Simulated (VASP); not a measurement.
Crystal: IrRu.

```
Ir Ru
1.0
     2.72491    0.00000    0.00000
    -1.36246    2.35984    0.00000
     0.00000    0.00000    4.33070
Ir Ru
1 1
Cartesian
  0.0000 0.0000 2.1653
  1.3625 0.7866 0.0000
```

The cell comes from a database or a generator and needn't be the stable form of this composition.

```yaml
Program: VASP 6.6.1
Task: single point
Functional: PBEsol
Potentials_or_basis: VASP PAW PBE potentials, release 64 (Ir, Ru_pv)
Cutoff: 520 eV
k_mesh: 11 × 11 × 6
Occupations: fermi-dirac, width 0.05 eV
Spin: no spin polarisation
```

On this cell: pressure -5.7 GPa; largest force under 0.003 eV/Å; band gap on the k mesh none (metal or under the smearing width).

The same run follows on a disturbed copy (atoms moved at random, drawn with an rms of 0.05 Å):

```
CELL_PARAMETERS angstrom
2.72491 0.00000 0.00000
-1.36246 2.35984 0.00000
0.00000 0.00000 4.33070
ATOMIC_POSITIONS crystal
Ir 0.00214 0.99904 0.49284
Ru 0.64630 0.31416 0.99428
```

Q: What changes?

A: The energy (extrapolated to zero smearing) moves by +5.8 meV/atom; pressure -5.5 GPa; largest force 0.405 eV/Å; band gap on the k mesh none (metal or under the smearing width).

Forces on the atoms (eV/Å):
```
Ir  -0.251 -0.310  0.073
Ru   0.251  0.310 -0.073
```

Stress tensor (GPa, compression positive):
```
-4.64  0.46 -0.05
 0.46 -5.60 -0.06
-0.05 -0.06 -6.31
```

Caveats: the PAW data sets were made with another functional, which shifts forces and pressure a little.

Time and hardware: of two timed runs behind this (PBEsol single point; inputs of 2 atoms), the shorter needed 13 s of wall time and the longer 76 s, on one MPI rank of Intel Xeon 6975P-C (Granite Rapids). Launch command: `mpirun -np 1 vasp_std > vasp.out`. The hosts were shared, so the times are rough.
